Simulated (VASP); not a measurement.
# Bi3SbW2O12 (P1) in VASP: single point with PBEsol

Aim: the single point of Bi3SbW2O12 with PBEsol.

Program: VASP 6.6.1. These are calculated values, not measurements. Logs are shortened: lines on timing, memory, paths and dates and some standing lists are left out, and cuts for length are marked.

### 1 The cell of the first run

The typed cell holds 36 atoms: a = 7.668 Å, b = 7.728 Å, c = 8.724 Å, α = 102.95°, β = 103.13°, γ = 89.74°.

### 2 Single point, PBEsol

INCAR reads:

```
SYSTEM = Bi3SbW2O12
  PREC = Accurate
  ENCUT = 520
  EDIFF = 1E-6
  ISMEAR = -1
  SIGMA = 0.01
  LREAL = Auto
  LASPH = .TRUE.
  NELM = 80
  ALGO = Normal
  ISIF = 2
  LWAVE = .FALSE.
  LCHARG = .FALSE.
  GGA = PS
  NBANDS = 174
```

KPOINTS reads:

```
regular mesh
0
G
  1 1 1
  0 0 0
```

POSCAR reads:

```
Bi3SbW2O12
1.0
    5.3995496545      5.4438177503     -0.0185072171
   -5.4620912529      5.4664422303     -0.0165747274
   -0.0129307366     -2.7506868412      8.2791523148
Sb Bi W O
2 6 4 24
Direct
    0.1593092778      0.6253125517      0.6454927159
    0.6593092778      0.1253125517      0.6454927159
    0.3378453923      0.3106170738      0.3452665067
    0.8378453923      0.8106170738      0.3452665067
    0.1367225578      0.1580345201      0.6587500486
    0.6367225578      0.6580345201      0.6587500486
    0.3109824666      0.8329388453      0.3439513306
    0.8109824666      0.3329388453      0.3439513306
    0.0067570581      0.5034927746      0.9987035147
    0.5067570581      0.0034927746      0.9987035147
    0.0022320751      0.0065965685      0.9999386356
    0.5022320751      0.5065965685      0.9999386356
    0.0517909746      0.6312375830      0.2156578301
    0.5517909746      0.1312375830      0.2156578301
    0.0252777181      0.4544766848      0.7831031056
    0.5252777181      0.9544766848      0.7831031056
    0.1311530215      0.0515444265      0.2166827191
    0.6311530215      0.5515444265      0.2166827191
    0.4481200986      0.5238375283      0.7837319134
    0.9481200986      0.0238375283      0.7837319134
    0.2659301939     -0.0122658218      0.9616905423
    0.7659301939      0.4877341782      0.9616905423
    0.0593710755      0.2873634202      0.0383690473
    0.5593710755      0.7873634202      0.0383690473
   -0.0204958092      0.7690703089      0.9622851070
    0.4795041908      0.2690703089      0.9622851070
    0.2852536298      0.5637865433      0.0410850575
    0.7852536298      0.0637865433      0.0410850575
    0.1211275246      0.8896621163      0.4971494540
    0.6211275246      0.3896621163      0.4971494540
    0.1371243138      0.3704269754      0.5060078241
    0.6371243138      0.8704269754      0.5060078241
    0.3960835264      0.1194080051      0.5006027047
    0.8960835264      0.6194080051      0.5006027047
    0.3632159047      0.6322598960      0.5015319429
    0.8632159047      0.1322598960      0.5015319429
```

Potentials or basis: VASP PAW PBE potentials, release 64 (Sb, Bi_d, W_sv, O).

Command:

```console
$ cat potpaw_PBE.64/Sb/POTCAR potpaw_PBE.64/Bi_d/POTCAR potpaw_PBE.64/W_sv/POTCAR potpaw_PBE.64/O/POTCAR > POTCAR
$ mpirun -np 1 vasp_gam > vasp.out
```

OUTCAR:

```text
SYSTEM = Bi3SbW2O12
   PREC = Accurate
   ENCUT = 520
   EDIFF = 1E-6
   ISMEAR = -1
   LREAL = Auto
   LASPH = .TRUE.
   NELM = 80
   ISIF = 2
   GGA = PS

 ion  position               nearest neighbor table
   1  0.159  0.625  0.645-  31 2.06  34 2.12  35 2.22  15 2.35  19 2.48  29 2.63   6 3.64   5 3.64
                             8 3.65   3 3.66   4 3.70   7 3.76
   2  0.659  0.125  0.645-  32 2.06  33 2.12  36 2.22  16 2.35  20 2.48  30 2.63   5 3.64   6 3.64
                             7 3.65   4 3.66   3 3.70   8 3.76
   3  0.338  0.311  0.345-  33 2.20  30 2.28  31 2.29  17 2.45  14 2.45  35 2.54   8 3.64   1 3.66
                             7 3.70   2 3.70   6 3.72   5 3.82
   4  0.838  0.811  0.345-  34 2.20  29 2.28  32 2.29  18 2.45  13 2.45  36 2.54   7 3.64   2 3.66
                             8 3.70   1 3.70   5 3.72   6 3.82
   5  0.137  0.158  0.659-  36 2.21  29 2.22  31 2.33  20 2.36  15 2.54  33 2.65   2 3.64   1 3.64
                             4 3.72   8 3.76   7 3.77   3 3.82
   6  0.637  0.658  0.659-  35 2.21  30 2.22  32 2.33  19 2.36  16 2.54  34 2.65   1 3.64   2 3.64
                             3 3.72   7 3.76   8 3.77   4 3.82
   7  0.311  0.833  0.344-  29 2.17  35 2.27  33 2.33  13 2.42  17 2.47  32 2.56  27 2.94   4 3.64
                             2 3.65   3 3.70   6 3.76   1 3.76   5 3.77
   8  0.811  0.333  0.344-  30 2.17  36 2.27  34 2.33  14 2.42  18 2.47  31 2.56  28 2.94   3 3.64
                             1 3.65   4 3.70   5 3.76   2 3.76   6 3.77
   9  0.007  0.503  0.999-  22 1.80  23 1.81  15 1.87  13 1.88  27 2.12  25 2.15
  10  0.507  0.003  0.999-  21 1.80  24 1.81  16 1.87  14 1.88  28 2.12  26 2.15
  11  0.002  0.007  1.000-  25 1.79  28 1.81  20 1.87  17 1.88  21 2.12  23 2.15
  12  0.502  0.507  1.000-  26 1.79  27 1.81  19 1.87  18 1.88  22 2.12  24 2.15
  13  0.052  0.631  0.216-   9 1.88   7 2.42   4 2.45
  14  0.552  0.131  0.216-  10 1.88   8 2.42   3 2.45
  15  0.025  0.454  0.783-   9 1.87   1 2.35   5 2.54
  16  0.525  0.954  0.783-  10 1.87   2 2.35   6 2.54
  17  0.131  0.052  0.217-  11 1.88   3 2.45   7 2.47
  18  0.631  0.552  0.217-  12 1.88   4 2.45   8 2.47
  19  0.448  0.524  0.784-  12 1.87   6 2.36   1 2.48
  20  0.948  0.024  0.784-  11 1.87   5 2.36   2 2.48
  21  0.266  0.988  0.962-  10 1.80  11 2.12
  22  0.766  0.488  0.962-   9 1.80  12 2.12
  23  0.059  0.287  0.038-   9 1.81  11 2.15
  24  0.559  0.787  0.038-  10 1.81  12 2.15
  25  0.980  0.769  0.962-  11 1.79   9 2.15
[... 22 lines left out ...]
 A1 = (   5.3995496545,   5.4438177503,  -0.0185072171)
 A2 = (  10.8616409074,  -0.0226244800,  -0.0019324897)
 A3 = (   0.0129307366,   2.7506868412,  -8.2791523148)

Analysis of symmetry for initial positions (statically):
=====================================================================
 Subroutine PRICEL returns following result:

  LATTYP: Found a triclinic cell.
 ALAT       =     7.6675048541
 B/A-ratio  =     0.7082919965
 C/A-ratio  =     1.1378083266
 COS(alpha) =     0.0009942669
 COS(beta)  =     0.2271897311
 COS(gamma) =     0.7027321094
[... 167 lines left out ...]
   EFERMI =   0.00;   METHOD = LEGACY
   ISMEAR =    -1;   SIGMA  =   0.01  broadening in eV -4-tet -1-fermi 0-gaus
   EFERMI_NEDOS =   21; number of points for ismear=-14 and -15
   IALGO  =     38    algorithm
   IMIX   =      4    mixing-type and parameters
     AMIX     =   0.40;   BMIX     =  1.00
     AMIX_MAG =   1.60;   BMIX_MAG =  1.00
  volume/ion in A,a.u.               =      13.61        91.86
  Fermi-wavevector in a.u.,A,eV,Ry     =   1.390090  2.626890 26.291231  1.932351
  Thomas-Fermi vector in A             =   2.514059
   LORBIT       =      0    0 simple, 1 ext, 2 COOP (PROOUT), +10 PAW based schemes
   GGA     = PS    functional components
   LHFCALC =     F    Hartree Fock is set to
   AEXX    =    0.0000 exact exchange contribution
   IVDW    =     0    specifies the selected vdW correction
   LEPSILON=     F    determine dielectric tensor
   LRPA    =     F    only Hartree local field effects (RPA)
 non-spin polarized calculation
  energy-cutoff  :      520.00
  volume of cell :      490.02
 maximum number of plane-waves:      6597
 NGX is ok and might be reduce to    60
   NGX = 29   NGY = 29   NGZ = 33

 number of electron     300.0000022 magnetization

 Free energy of the ion-electron system (eV)
  ---------------------------------------------------
  ext. energy  EPLUGINS =         0.00000000
  ---------------------------------------------------
  free energy    TOTEN  =      -276.81611363 eV

  energy without entropy =     -276.81611363  energy(sigma->0) =     -276.81611363

 E-fermi :   5.7385     XC(G=0): -11.1149

 val. band max:        5.4353363320   @ k =   0.0000   0.0000   0.0000
 cond. band min:       7.0216419702   @ k =   0.0000   0.0000   0.0000
 fundamental gap:      1.5863056382
 Fermi energy:         5.7385052498

 k-point     1 :       0.0000    0.0000    0.0000
  band No.  band energies     occupation
      1     -69.6007      2.00000
      2     -69.6006      2.00000
      3     -69.5853      2.00000
      4     -69.5853      2.00000
      5     -33.9935      2.00000
      6     -33.9896      2.00000
[... 154 lines left out ...]
    161       9.1172      0.00000
    162       9.1652      0.00000
 [bands above 162 left out]

------------------------ aborting loop because EDIFF is reached ----------------------------------------

  FORCE on cell =-STRESS in cart. coord.  units (eV):
  Direction    XX          YY          ZZ          XY          YZ          ZX
  --------------------------------------------------------------------------------------
  -------------------------------------------------------------------------------------
  Total        5.6583237      3.6221499      2.1134520     -0.5139357      0.9726098     -0.1573899
  in kB       18.5004219     11.8429601      6.9101304     -1.6803611      3.1800394     -0.5146012
  external PRESSURE =      12.4178374 kB  Pullay stress =       0.0000000 kB

 VOLUME and BASIS-vectors are now :
 -----------------------------------------------------------------------------
  energy-cutoff  :      520.00
  volume of cell :      490.02
      direct lattice vectors                 reciprocal lattice vectors
     5.399549655  5.443817750 -0.018507217     0.092264828  0.092284794  0.030805040
    -5.462091253  5.466442230 -0.016574727    -0.091871730  0.091227201  0.030166070
    -0.012930737 -2.750686841  8.279152315     0.000022323  0.000388929  0.120914566

 POSITION                                       TOTAL-FORCE (eV/Angst)
 -----------------------------------------------------------------------------------
     -2.56366      2.50994      5.33082        -0.055887      0.119891     -0.250143
      2.86716      2.49863      5.32985        -0.055887      0.119891     -0.250143
      0.12313      2.58742      2.84711        -0.067326      0.047327      0.176935
      0.09186      8.04255      2.82957        -0.067326      0.047327      0.176935
     -0.13348     -0.20384      5.44874         0.070334      0.117091     -0.204501
     -0.16475      5.25129      5.43120         0.070334      0.117091     -0.204501
[... 28 lines left out ...]
     -1.49874      4.05394      4.13506        -0.141203     -0.083115     -0.025391
      3.93208      4.04262      4.13409        -0.141203     -0.083115     -0.025391
 -----------------------------------------------------------------------------------
    total drift:                               -0.004864     -0.030945     -0.022884

  FREE ENERGIE OF THE ION-ELECTRON SYSTEM (eV)
  ---------------------------------------------------
  free  energy   TOTEN  =      -276.8161136284 eV

  energy  without entropy=     -276.8161136284  energy(sigma->0) =     -276.81611363
```

Wall time 5.1 min (1 thread of Intel Xeon Platinum 8259CL at 2.50GHz (Skylake/Cascade Lake), shared host); peak memory 0.55 GiB.

Results:

- Free energy: -276.8161 eV
- Pressure: 1.2 GPa
- Largest force: 1.059 eV/Å
- Band gap on the k mesh: 1.59 eV

Forces in eV/Å, atoms in the order of the input:
```
Sb  -0.056  0.120 -0.250
Sb  -0.056  0.120 -0.250
Bi  -0.067  0.047  0.177
Bi  -0.067  0.047  0.177
Bi   0.070  0.117 -0.205
Bi   0.070  0.117 -0.205
Bi   0.062  0.046  0.165
Bi   0.062  0.046  0.165
W    0.203 -1.031 -0.004
W    0.203 -1.031 -0.004
W    0.165 -1.046  0.018
W    0.165 -1.046  0.018
O    0.154 -0.010  0.111
O    0.154 -0.010  0.111
O    0.024  0.011 -0.093
O    0.024  0.011 -0.093
O   -0.150  0.002  0.091
O   -0.150  0.002  0.091
O   -0.032 -0.060 -0.102
O   -0.032 -0.060 -0.102
O   -0.481  0.484 -0.203
O   -0.481  0.484 -0.203
O    0.435  0.565  0.295
O    0.435  0.565  0.295
O    0.245  0.310 -0.279
O    0.245  0.310 -0.279
O   -0.597  0.659  0.274
O   -0.597  0.659  0.274
O    0.074 -0.050  0.046
O    0.074 -0.050  0.046
O    0.117 -0.053 -0.046
O    0.117 -0.053 -0.046
O   -0.025 -0.029  0.030
O   -0.025 -0.029  0.030
O   -0.141 -0.083 -0.025
O   -0.141 -0.083 -0.025
```

Caveat: the k points lie up to 0.84 Å⁻¹ apart; the PAW data sets were made with another functional, which shifts forces and pressure a little; spin-orbit coupling is left out, which moves the levels of the heavy elements. A k mesh can miss the band edges.
